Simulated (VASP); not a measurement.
# Band-edge properties of GaN, part 2 of 3

Wanted: where the band edges of GaN lie, how heavy the carriers are and how strain moves the gap. The start is a computed cell from the Materials Project.

VASP 6.6.1, plane waves and PAW; the level of theory is named at each step.

So far, least gap on mesh and path (eV): step 3 (bands on a dense mesh, PBEsol) 1.68; step 5 (bands with spin-orbit coupling, PBEsol, spin-orbit coupling) 1.68.

### Step 8. Bands on the mesh of the strain series

The unstrained gap is taken on the mesh of the strained cells, so that mesh errors cancel.

File INCAR:

```
SYSTEM = GaN
PREC = Accurate
ENCUT = 520
EDIFF = 1E-06
NELM = 100
ISMEAR = 0
SIGMA = 0.02
LREAL = .FALSE.
ALGO = Normal
GGA = PS
NBANDS = 21
LORBIT = 11
LWAVE = .FALSE.
LCHARG = .FALSE.
KPAR = 4
ISIF = 2
```

File POSCAR:

```
GaN
1.0
    0.0000000000      2.2535010000      2.2535010000
    2.2535010000      0.0000000000      2.2535010000
    2.2535010000      2.2535010000      0.0000000000
Ga N
1 1
Direct
    0.0000000000      0.0000000000      0.0000000000
    0.2500000000      0.2500000000      0.2500000000
```

File KPOINTS:

```
Automatic mesh
0
Gamma
10 10 10
0 0 0
```

File KPOINTS_OPT:

```
Line mode
16
Line-mode
Reciprocal
  0.00000000   0.00000000   0.00000000 GAMMA
  0.50000000   0.00000000   0.50000000 X

  0.50000000   0.00000000   0.50000000 X
  0.50000000   0.25000000   0.75000000 W

  0.50000000   0.25000000   0.75000000 W
  0.37500000   0.37500000   0.75000000 K

  0.37500000   0.37500000   0.75000000 K
  0.00000000   0.00000000   0.00000000 GAMMA

  0.00000000   0.00000000   0.00000000 GAMMA
  0.50000000   0.50000000   0.50000000 L

  0.50000000   0.50000000   0.50000000 L
  0.62500000   0.25000000   0.62500000 U

  0.62500000   0.25000000   0.62500000 U
  0.50000000   0.25000000   0.75000000 W

  0.50000000   0.25000000   0.75000000 W
  0.50000000   0.50000000   0.50000000 L

  0.50000000   0.50000000   0.50000000 L
  0.37500000   0.37500000   0.75000000 K

  0.62500000   0.25000000   0.62500000 U
  0.50000000   0.00000000   0.50000000 X
```

PAW data sets: Ga_d and N (PBE family, release 64).

Command:

```sh
mpirun -np 4 vasp_std
```

Run time: 22 s. Hardware: 4 MPI ranks of AMD EPYC 7R43, shared host; peak memory 0.48 GiB; 82 s of CPU time.

Numbers from this step:

```yaml
scf_cycles: 12
bands: 21
irreducible_k_points: 47
free_energy_toten: -13.12 eV
fermi_energy: 5.226 eV
pressure: -1.576 GPa
least_gap_on_mesh_and_path: 1.683 eV
least_direct_gap_on_mesh_and_path: 1.684 eV
```

Electronic bands along the path, in eV, zero at the valence-band top; v1 is the highest filled band, c1 the lowest empty one:

| point | v3 | v2 | v1 | c1 | c2 |
| --- | --- | --- | --- | --- | --- |
| Γ | 0.00 | 0.00 | 0.00 | 1.68 | 10.20 |
| 0.47 of the way | -3.18 | -1.36 | -1.36 | 4.45 | 7.47 |
| X | -6.18 | -2.73 | -2.73 | 3.23 | 6.56 |
| 0.53 of the way | -5.97 | -3.31 | -3.27 | 4.61 | 7.49 |
| W | -5.75 | -3.74 | -3.70 | 6.12 | 8.36 |
| 0.47 of the way | -5.84 | -4.14 | -2.88 | 5.60 | 8.02 |
| K | -5.92 | -4.31 | -2.20 | 4.88 | 7.81 |
| 0.47 of the way | -4.49 | -2.39 | -0.63 | 5.43 | 8.27 |
| Γ | 0.00 | 0.00 | 0.00 | 1.68 | 10.20 |
| 0.53 of the way | -4.20 | -0.58 | -0.58 | 4.12 | 8.63 |
| L | -7.11 | -0.98 | -0.98 | 4.56 | 8.63 |
| 0.47 of the way | -6.69 | -2.59 | -1.41 | 5.88 | 7.37 |
| U | -5.92 | -4.31 | -2.20 | 4.88 | 7.81 |
| 0.47 of the way | -5.85 | -4.18 | -2.75 | 5.46 | 7.97 |
| W | -5.75 | -3.74 | -3.70 | 6.12 | 8.36 |
| 0.47 of the way | -6.40 | -3.21 | -1.90 | 6.68 | 6.87 |
| L | -7.11 | -0.98 | -0.98 | 4.56 | 8.63 |
| 0.53 of the way | -6.57 | -2.94 | -1.52 | 5.96 | 7.32 |
| K | -5.92 | -4.31 | -2.20 | 4.88 | 7.81 |
| jump to U | -5.92 | -4.31 | -2.20 | 4.88 | 7.81 |
| 0.53 of the way | -6.10 | -3.32 | -2.61 | 3.76 | 6.97 |
| X | -6.18 | -2.73 | -2.73 | 3.23 | 6.56 |

Of the projections kept (Ga, N), the largest for each band there; the rest of the weight can lie on other orbitals:

| point | v3 | v2 | v1 | c1 | c2 |
| --- | --- | --- | --- | --- | --- |
| Γ | N 0.77 | N 0.77 | N 0.77 | N 0.58 | Ga 0.99 |
| X | Ga 0.62 | N 0.66 | N 0.66 | Ga 0.82 | Ga 0.83 |
| W | Ga 0.61 | N 0.60 | N 0.58 | N 0.55 | Ga 0.51 |
| K | Ga 0.61 | N 0.57 | N 0.67 | Ga 0.75 | Ga 0.51 |
| Γ | N 0.77 | N 0.77 | N 0.77 | N 0.58 | Ga 0.99 |
| L | Ga 0.59 | N 0.73 | N 0.73 | Ga 0.69 | N 0.77 |

The path shows a direct gap of 1.68 eV (valence top at Γ, conduction bottom at Γ).

### Step 9. Strained cell, atoms relaxed, strain hydrostatic -0.5 %

Strain can move atoms inside the cell where symmetry leaves them free, so a relaxation comes before the gap is read.

Changes to INCAR since step 8:

```diff
@@ -10,3 +10,3 @@
 GGA = PS
-NBANDS = 21
+NBANDS = 15
 LORBIT = 11
@@ -15,2 +15,5 @@
 KPAR = 4
+IBRION = 2
+NSW = 30
 ISIF = 2
+EDIFFG = -0.003
```

File POSCAR:

```
GaN
1.0
    0.0000000000      2.2422334950      2.2422334950
    2.2422334950      0.0000000000      2.2422334950
    2.2422334950      2.2422334950      0.0000000000
Ga N
1 1
Direct
    0.0000000000      0.0000000000      0.0000000000
    0.2500000000      0.2500000000      0.2500000000
```

KPOINTS is that of step 8.

Command:

```sh
mpirun -np 4 vasp_std
```

Elapsed: 9.2 s, on 4 MPI ranks; peak memory 0.44 GiB.

The forces vanish from the start, and no atom moves.

Numbers from this step:

```
SCF cycles                     : 13
bands                          : 15
Fermi energy                   : 5.450 eV
pressure                       : 1.418 GPa
gap on the k-mesh              : 1.780 eV
least direct gap on the k-mesh : 1.780 eV
```

### Step 10. Bands of the strained cell, strain hydrostatic -0.5 %

The gap is read at the strained, relaxed geometry.

Changes to INCAR since step 9:

```diff
@@ -10,3 +10,3 @@
 GGA = PS
-NBANDS = 15
+NBANDS = 21
 LORBIT = 11
@@ -15,5 +15,2 @@
 KPAR = 4
-IBRION = 2
-NSW = 30
 ISIF = 2
-EDIFFG = -0.003
```

POSCAR is that of step 9.

KPOINTS is that of step 9.

KPOINTS_OPT is that of step 8.

Command:

```sh
mpirun -np 4 vasp_std
```

Run time: 22 s. Hardware: 4 MPI ranks; peak memory 0.51 GiB.

Numbers from this step:

* SCF cycles: 12
* bands: 21
* Fermi energy: 5.417 eV
* pressure: 1.229 GPa
* least gap on mesh and path: 1.780 eV
* least direct gap on mesh and path: 1.780 eV

The electronic bands at the labelled points (eV, zero at the valence-band top; v1 is the highest filled band, c1 the lowest empty one):

| point | v3 | v2 | v1 | c1 | c2 |
| --- | --- | --- | --- | --- | --- |
| Γ | 0.00 | 0.00 | 0.00 | 1.78 | 10.30 |
| 0.53 of the way | -3.70 | -1.68 | -1.68 | 4.55 | 7.29 |
| X | -6.24 | -2.79 | -2.79 | 3.23 | 6.65 |
| 0.47 of the way | -6.08 | -3.27 | -3.23 | 4.35 | 7.42 |
| W | -5.80 | -3.81 | -3.77 | 6.15 | 8.51 |
| 0.53 of the way | -5.91 | -4.26 | -2.80 | 5.49 | 8.10 |
| K | -5.98 | -4.40 | -2.24 | 4.90 | 7.93 |
| 0.47 of the way | -4.52 | -2.43 | -0.64 | 5.53 | 8.35 |
| Γ | 0.00 | 0.00 | 0.00 | 1.78 | 10.30 |
| 0.47 of the way | -3.59 | -0.48 | -0.48 | 3.98 | 8.83 |
| L | -7.21 | -1.00 | -1.00 | 4.67 | 8.71 |
| 0.53 of the way | -6.66 | -2.98 | -1.55 | 6.04 | 7.39 |
| U | -5.98 | -4.40 | -2.24 | 4.90 | 7.93 |
| 0.47 of the way | -5.91 | -4.26 | -2.80 | 5.49 | 8.10 |
| W | -5.80 | -3.81 | -3.77 | 6.15 | 8.51 |
| 0.53 of the way | -6.64 | -2.91 | -1.72 | 6.51 | 7.05 |
| L | -7.21 | -1.00 | -1.00 | 4.67 | 8.71 |
| 0.53 of the way | -6.66 | -2.98 | -1.55 | 6.04 | 7.39 |
| K | -5.98 | -4.40 | -2.24 | 4.90 | 7.93 |
| jump to U | -5.98 | -4.40 | -2.24 | 4.90 | 7.93 |
| 0.53 of the way | -6.16 | -3.38 | -2.66 | 3.77 | 7.07 |
| X | -6.24 | -2.79 | -2.79 | 3.23 | 6.65 |

Of the projections kept (Ga, N), the largest for each band there; the rest of the weight can lie on other orbitals:

| point | v3 | v2 | v1 | c1 | c2 |
| --- | --- | --- | --- | --- | --- |
| Γ | N 0.77 | N 0.77 | N 0.77 | N 0.59 | Ga 0.99 |
| X | Ga 0.62 | N 0.65 | N 0.65 | Ga 0.82 | Ga 0.84 |
| W | Ga 0.61 | N 0.60 | N 0.58 | N 0.54 | Ga 0.51 |
| K | Ga 0.61 | N 0.57 | N 0.67 | Ga 0.75 | Ga 0.52 |
| Γ | N 0.77 | N 0.77 | N 0.77 | N 0.59 | Ga 0.99 |
| L | Ga 0.59 | N 0.72 | N 0.72 | Ga 0.69 | N 0.77 |

The path shows a direct gap of 1.78 eV (valence top at Γ, conduction bottom at Γ).

### Step 11. Strained cell, atoms relaxed, strain hydrostatic 0.5 %

Changes to INCAR since step 10:

```diff
@@ -10,3 +10,3 @@
 GGA = PS
-NBANDS = 21
+NBANDS = 15
 LORBIT = 11
@@ -15,2 +15,5 @@
 KPAR = 4
+IBRION = 2
+NSW = 30
 ISIF = 2
+EDIFFG = -0.003
```

File POSCAR:

```
GaN
1.0
    0.0000000000      2.2647685050      2.2647685050
    2.2647685050      0.0000000000      2.2647685050
    2.2647685050      2.2647685050      0.0000000000
Ga N
1 1
Direct
    0.0000000000      0.0000000000      0.0000000000
    0.2500000000      0.2500000000      0.2500000000
```

KPOINTS is that of step 10.

Command:

```sh
mpirun -np 4 vasp_std
```

It took 10 s on 4 MPI ranks; peak memory 0.44 GiB.

The forces vanish from the start, and no atom moves.

### Step 12. Bands of the strained cell, strain hydrostatic 0.5 %

Changes to INCAR since step 11:

```diff
@@ -10,3 +10,3 @@
 GGA = PS
-NBANDS = 15
+NBANDS = 21
 LORBIT = 11
@@ -15,5 +15,2 @@
 KPAR = 4
-IBRION = 2
-NSW = 30
 ISIF = 2
-EDIFFG = -0.003
```

POSCAR is that of step 11.

KPOINTS is that of step 11.

KPOINTS_OPT is that of step 10.

Command:

```sh
mpirun -np 4 vasp_std
```

Wall time 29 s (4 MPI ranks); peak memory 0.52 GiB; 1.9 min of CPU time.

The electronic bands at the labelled points (eV, zero at the valence-band top; v1 is the highest filled band, c1 the lowest empty one):

| point | v3 | v2 | v1 | c1 | c2 |
| --- | --- | --- | --- | --- | --- |
| Γ | 0.00 | 0.00 | 0.00 | 1.59 | 10.11 |
| 0.53 of the way | -3.69 | -1.61 | -1.61 | 4.46 | 7.08 |
| X | -6.12 | -2.68 | -2.68 | 3.22 | 6.48 |
| 0.53 of the way | -5.91 | -3.24 | -3.21 | 4.59 | 7.38 |
| W | -5.69 | -3.68 | -3.62 | 6.09 | 8.21 |
| 0.47 of the way | -5.78 | -4.06 | -2.83 | 5.57 | 7.89 |
| K | -5.86 | -4.23 | -2.16 | 4.85 | 7.69 |
| 0.47 of the way | -4.46 | -2.35 | -0.61 | 5.33 | 8.18 |
| Γ | 0.00 | 0.00 | 0.00 | 1.59 | 10.11 |
| 0.47 of the way | -3.54 | -0.47 | -0.47 | 3.80 | 8.66 |
| L | -7.01 | -0.96 | -0.96 | 4.46 | 8.56 |
| 0.53 of the way | -6.48 | -2.89 | -1.49 | 5.88 | 7.26 |
| U | -5.86 | -4.23 | -2.16 | 4.85 | 7.69 |
| 0.53 of the way | -5.78 | -4.06 | -2.83 | 5.57 | 7.89 |
| W | -5.69 | -3.68 | -3.62 | 6.09 | 8.21 |
| 0.47 of the way | -6.32 | -3.16 | -1.87 | 6.59 | 6.81 |
| L | -7.01 | -0.96 | -0.96 | 4.46 | 8.56 |
| 0.47 of the way | -6.60 | -2.55 | -1.39 | 5.78 | 7.32 |
| K | -5.86 | -4.23 | -2.16 | 4.85 | 7.69 |
| jump to U | -5.86 | -4.23 | -2.16 | 4.85 | 7.69 |
| 0.47 of the way | -6.01 | -3.40 | -2.52 | 3.88 | 6.98 |
| X | -6.12 | -2.68 | -2.68 | 3.22 | 6.48 |

Of the projections kept (Ga, N), the largest for each band there; the rest of the weight can lie on other orbitals:

| point | v3 | v2 | v1 | c1 | c2 |
| --- | --- | --- | --- | --- | --- |
| Γ | N 0.78 | N 0.78 | N 0.78 | N 0.57 | Ga 0.99 |
| X | Ga 0.62 | N 0.66 | N 0.66 | Ga 0.82 | Ga 0.82 |
| W | Ga 0.62 | N 0.61 | N 0.58 | N 0.55 | Ga 0.50 |
| K | Ga 0.61 | N 0.58 | N 0.68 | Ga 0.75 | Ga 0.51 |
| Γ | N 0.78 | N 0.78 | N 0.78 | N 0.57 | Ga 0.99 |
| L | Ga 0.59 | N 0.73 | N 0.73 | Ga 0.70 | N 0.77 |

The path shows a direct gap of 1.59 eV (valence top at Γ, conduction bottom at Γ).

### Step 13. Strained cell, atoms relaxed, strain along x -0.5 %

Changes to INCAR since step 12:

```diff
@@ -10,3 +10,3 @@
 GGA = PS
-NBANDS = 21
+NBANDS = 15
 LORBIT = 11
@@ -15,2 +15,5 @@
 KPAR = 4
+IBRION = 2
+NSW = 30
 ISIF = 2
+EDIFFG = -0.003
```

File POSCAR:

```
GaN
1.0
    0.0000000000      2.2535010000      2.2535010000
    2.2422334950      0.0000000000      2.2535010000
    2.2422334950      2.2535010000      0.0000000000
Ga N
1 1
Direct
    0.0000000000      0.0000000000      0.0000000000
    0.2500000000      0.2500000000      0.2500000000
```

KPOINTS is that of step 12.

Command:

```sh
mpirun -np 4 vasp_std
```

The job ended after 15 s (4 MPI ranks; peak memory 0.5 GiB; 58 s of CPU time).

The run keeps the 8 symmetry operations of its start, so it cannot find a distortion of lower symmetry.

The forces vanish from the start, and no atom moves.

### Step 14. Bands of the strained cell, strain along x -0.5 %

Changes to INCAR since step 13:

```diff
@@ -10,3 +10,3 @@
 GGA = PS
-NBANDS = 15
+NBANDS = 21
 LORBIT = 11
@@ -15,5 +15,2 @@
 KPAR = 4
-IBRION = 2
-NSW = 30
 ISIF = 2
-EDIFFG = -0.003
```

POSCAR is that of step 13.

KPOINTS is that of step 13.

File KPOINTS_OPT:

```
Line mode
16
Line-mode
Reciprocal
  0.00000000   0.00000000   0.00000000 GAMMA
  0.50000000   0.00000000   0.50000000 X

  0.50000000   0.00000000   0.50000000 X
  0.75251888   0.25251888   0.50000000 Y

  0.75251888   0.25251888   0.50000000 Y
  0.75251888   0.37625944   0.37625944 S

  0.75251888   0.37625944   0.37625944 S
  0.00000000   0.00000000   0.00000000 GAMMA

  0.00000000   0.00000000   0.00000000 GAMMA
  0.00000000  -0.50000000  -0.50000000 Z

  0.00000000  -0.50000000  -0.50000000 Z
  0.24748112  -0.37625944  -0.37625944 S1

  0.24748112  -0.37625944  -0.37625944 S1
  0.50000000   0.00000000   0.00000000 N

  0.50000000   0.00000000   0.00000000 N
  0.50000000  -0.25000000   0.25000000 P

  0.50000000  -0.25000000   0.25000000 P
  0.24748112  -0.50000000  -0.25251888 Y1

  0.24748112  -0.50000000  -0.25251888 Y1
  0.00000000  -0.50000000  -0.50000000 Z

  0.50000000   0.00000000   0.50000000 X
  0.50000000  -0.25000000   0.25000000 P
```

Command:

```sh
mpirun -np 4 vasp_std
```

Run time: 30 s. Hardware: 4 MPI ranks; peak memory 0.62 GiB; 1.9 min of CPU time.

Electronic bands along the path, in eV, zero at the valence-band top; v1 is the highest filled band, c1 the lowest empty one:

| point | v3 | v2 | v1 | c1 | c2 |
| --- | --- | --- | --- | --- | --- |
| Γ | -0.02 | -0.02 | 0.00 | 1.70 | 10.21 |
| 0.47 of the way | -3.21 | -1.39 | -1.37 | 4.45 | 7.50 |
| X | -6.23 | -2.75 | -2.75 | 3.22 | 6.60 |
| 0.47 of the way | -6.07 | -3.24 | -3.20 | 4.35 | 7.36 |
| Y | -5.78 | -3.78 | -3.74 | 6.10 | 8.38 |
| 0.53 of the way | -5.87 | -4.21 | -2.80 | 5.40 | 7.96 |
| S | -5.94 | -4.34 | -2.26 | 4.82 | 7.79 |
| 0.53 of the way | -3.97 | -1.94 | -0.50 | 4.94 | 8.53 |
| Γ | -0.02 | -0.02 | 0.00 | 1.70 | 10.21 |
| 0.53 of the way | -3.69 | -1.69 | -1.69 | 4.51 | 7.17 |
| Z | -6.18 | -2.79 | -2.79 | 3.19 | 6.52 |
| 0.47 of the way | -6.10 | -3.37 | -2.67 | 3.71 | 6.93 |
| S1 | -5.94 | -4.34 | -2.26 | 4.82 | 7.79 |
| 0.53 of the way | -6.73 | -2.60 | -1.46 | 5.88 | 7.38 |
| N | -7.16 | -1.02 | -0.98 | 4.58 | 8.64 |
| 0.53 of the way | -6.45 | -3.25 | -1.93 | 6.71 | 6.89 |
| P | -5.79 | -3.78 | -3.74 | 6.14 | 8.40 |
| 0.47 of the way | -5.96 | -4.36 | -2.22 | 4.91 | 7.85 |
| Y1 | -5.78 | -3.78 | -3.74 | 6.10 | 8.38 |
| 0.47 of the way | -5.98 | -3.35 | -3.32 | 4.55 | 7.45 |
| Z | -6.18 | -2.79 | -2.79 | 3.19 | 6.52 |
| jump to X | -6.23 | -2.75 | -2.75 | 3.22 | 6.60 |
| 0.47 of the way | -6.07 | -3.24 | -3.20 | 4.34 | 7.35 |
| P | -5.79 | -3.78 | -3.74 | 6.14 | 8.40 |

Of the projections kept (Ga, N), the largest for each band there; the rest of the weight can lie on other orbitals:

| point | v3 | v2 | v1 | c1 | c2 |
| --- | --- | --- | --- | --- | --- |
| Γ | N 0.77 | N 0.77 | N 0.77 | N 0.58 | Ga 0.99 |
| X | Ga 0.62 | N 0.66 | N 0.66 | Ga 0.82 | Ga 0.83 |
| Y | Ga 0.61 | N 0.60 | N 0.58 | N 0.54 | Ga 0.51 |
| S | Ga 0.61 | N 0.57 | N 0.67 | Ga 0.75 | Ga 0.52 |
| Γ | N 0.77 | N 0.77 | N 0.77 | N 0.58 | Ga 0.99 |
| Z | Ga 0.62 | N 0.65 | N 0.65 | Ga 0.82 | Ga 0.84 |

The path shows a direct gap of 1.70 eV (valence top at Γ, conduction bottom at Γ).

### Step 15. Strained cell, atoms relaxed, strain along x 0.5 %

Changes to INCAR since step 14:

```diff
@@ -10,3 +10,3 @@
 GGA = PS
-NBANDS = 21
+NBANDS = 15
 LORBIT = 11
@@ -15,2 +15,5 @@
 KPAR = 4
+IBRION = 2
+NSW = 30
 ISIF = 2
+EDIFFG = -0.003
```

File POSCAR:

```
GaN
1.0
    0.0000000000      2.2535010000      2.2535010000
    2.2647685050      0.0000000000      2.2535010000
    2.2647685050      2.2535010000      0.0000000000
Ga N
1 1
Direct
    0.0000000000      0.0000000000      0.0000000000
    0.2500000000      0.2500000000      0.2500000000
```

KPOINTS is that of step 14.

Command:

```sh
mpirun -np 4 vasp_std
```

Wall time 13 s (4 MPI ranks); peak memory 0.52 GiB; 50 s of CPU time.

The forces vanish from the start, and no atom moves.

### Step 16. Bands of the strained cell, strain along x 0.5 %

Changes to INCAR since step 15:

```diff
@@ -10,3 +10,3 @@
 GGA = PS
-NBANDS = 15
+NBANDS = 21
 LORBIT = 11
@@ -15,5 +15,2 @@
 KPAR = 4
-IBRION = 2
-NSW = 30
 ISIF = 2
-EDIFFG = -0.003
```

POSCAR is that of step 15.

KPOINTS is that of step 15.

File KPOINTS_OPT:

```
Line mode
16
Line-mode
Reciprocal
  0.00000000   0.00000000   0.00000000 GAMMA
 -0.50000000  -0.50000000   0.00000000 X

 -0.50000000  -0.50000000   0.00000000 X
 -0.74751863  -0.50000000  -0.24751863 Y

 -0.74751863  -0.50000000  -0.24751863 Y
 -0.74751863  -0.37375931  -0.37375931 S

 -0.74751863  -0.37375931  -0.37375931 S
  0.00000000   0.00000000   0.00000000 GAMMA

  0.00000000   0.00000000   0.00000000 GAMMA
  0.00000000   0.50000000   0.50000000 Z

  0.00000000   0.50000000   0.50000000 Z
 -0.25248137   0.37375931   0.37375931 S1

 -0.25248137   0.37375931   0.37375931 S1
 -0.50000000   0.00000000   0.00000000 N

 -0.50000000   0.00000000   0.00000000 N
 -0.50000000  -0.25000000   0.25000000 P

 -0.50000000  -0.25000000   0.25000000 P
 -0.25248137   0.24751863   0.50000000 Y1

 -0.25248137   0.24751863   0.50000000 Y1
  0.00000000   0.50000000   0.50000000 Z

 -0.50000000  -0.50000000   0.00000000 X
 -0.50000000  -0.25000000   0.25000000 P
```

Command:

```sh
mpirun -np 4 vasp_std
```

It took 31 s on 4 MPI ranks; peak memory 0.63 GiB.

Within 0.02 Å the cell has space group F-43m; at a tight tolerance a small distortion makes it I-4m2.

The electronic bands at the labelled points (eV, zero at the valence-band top; v1 is the highest filled band, c1 the lowest empty one):

| point | v3 | v2 | v1 | c1 | c2 |
| --- | --- | --- | --- | --- | --- |
| Γ | -0.02 | 0.00 | 0.00 | 1.64 | 10.16 |
| 0.47 of the way | -3.18 | -1.38 | -1.36 | 4.42 | 7.42 |
| X | -6.15 | -2.74 | -2.74 | 3.21 | 6.50 |
| 0.53 of the way | -5.95 | -3.29 | -3.27 | 4.57 | 7.41 |
| Y | -5.74 | -3.73 | -3.68 | 6.11 | 8.30 |
| 0.47 of the way | -5.84 | -4.13 | -2.86 | 5.63 | 8.00 |
| S | -5.92 | -4.31 | -2.16 | 4.92 | 7.80 |
| 0.47 of the way | -4.48 | -2.39 | -0.61 | 5.38 | 8.25 |
| Γ | -0.02 | 0.00 | 0.00 | 1.64 | 10.16 |
| 0.47 of the way | -3.21 | -1.35 | -1.35 | 4.41 | 7.46 |
| Z | -6.20 | -2.70 | -2.70 | 3.24 | 6.58 |
| 0.53 of the way | -6.09 | -3.44 | -2.54 | 3.91 | 7.10 |
| S1 | -5.92 | -4.31 | -2.16 | 4.92 | 7.80 |
| 0.53 of the way | -6.67 | -2.60 | -1.39 | 5.86 | 7.35 |
| N | -7.09 | -1.00 | -0.96 | 4.52 | 8.60 |
| 0.53 of the way | -6.38 | -3.19 | -1.91 | 6.62 | 6.82 |
| P | -5.72 | -3.73 | -3.68 | 6.08 | 8.29 |
| 0.47 of the way | -5.89 | -4.29 | -2.22 | 4.85 | 7.75 |
| Y1 | -5.74 | -3.73 | -3.68 | 6.11 | 8.30 |
| 0.47 of the way | -5.99 | -3.28 | -3.25 | 4.64 | 7.50 |
| Z | -6.20 | -2.70 | -2.70 | 3.24 | 6.58 |
| jump to X | -6.15 | -2.74 | -2.74 | 3.21 | 6.50 |
| 0.47 of the way | -5.99 | -3.20 | -3.17 | 4.30 | 7.24 |
| P | -5.72 | -3.73 | -3.68 | 6.08 | 8.29 |

Of the projections kept (Ga, N), the largest for each band there; the rest of the weight can lie on other orbitals:

| point | v3 | v2 | v1 | c1 | c2 |
| --- | --- | --- | --- | --- | --- |
| Γ | N 0.77 | N 0.78 | N 0.78 | N 0.58 | Ga 0.99 |
| X | Ga 0.62 | N 0.66 | N 0.66 | Ga 0.82 | Ga 0.83 |
| Y | Ga 0.61 | N 0.60 | N 0.58 | N 0.55 | Ga 0.51 |
| S | Ga 0.61 | N 0.57 | N 0.67 | Ga 0.75 | Ga 0.51 |
| Γ | N 0.77 | N 0.78 | N 0.78 | N 0.58 | Ga 0.99 |
| Z | Ga 0.62 | N 0.66 | N 0.66 | Ga 0.82 | Ga 0.82 |

### Step 17. Deformation of the gap

This step: gap under strain, PBEsol; plane waves and PAW (VASP 6.6.1).

The slopes are differences of the gaps above.

Derived from the runs above.

Linear strain along the axis, or along all three; slopes differ where strain splits an edge or moves it to another point. Gap under strain:

| strain | gap at -0.5 % (eV) | gap unstrained (eV) | gap at +0.5 % (eV) | slope under compression (eV per unit strain) | slope under tension (eV per unit strain) |
| --- | --- | --- | --- | --- | --- |
| hydrostatic | 1.78 | 1.683 | 1.588 | -19.26 | -19.12 |
| along x | 1.7 | 1.683 | 1.643 | -3.28 | -7.98 |

[end of part 2 of 3]

[Lines on the potential files, build, host, timing and source positions are cut from VASP's logs without a mark.]

[Logs are printed without paths, hosts, clocks, repeated set-up lines and the standing remarks that a program may print on its own settings, such as how far it seeks lower states.]

[Hosts, paths, dates, database ids (printed as entryN), source tags and the programs' standing remarks are cut or masked in the printed files.]

[In band tables of VASP the shares of atoms and orbitals are scaled to a sum of 1 inside the atoms' spheres.]
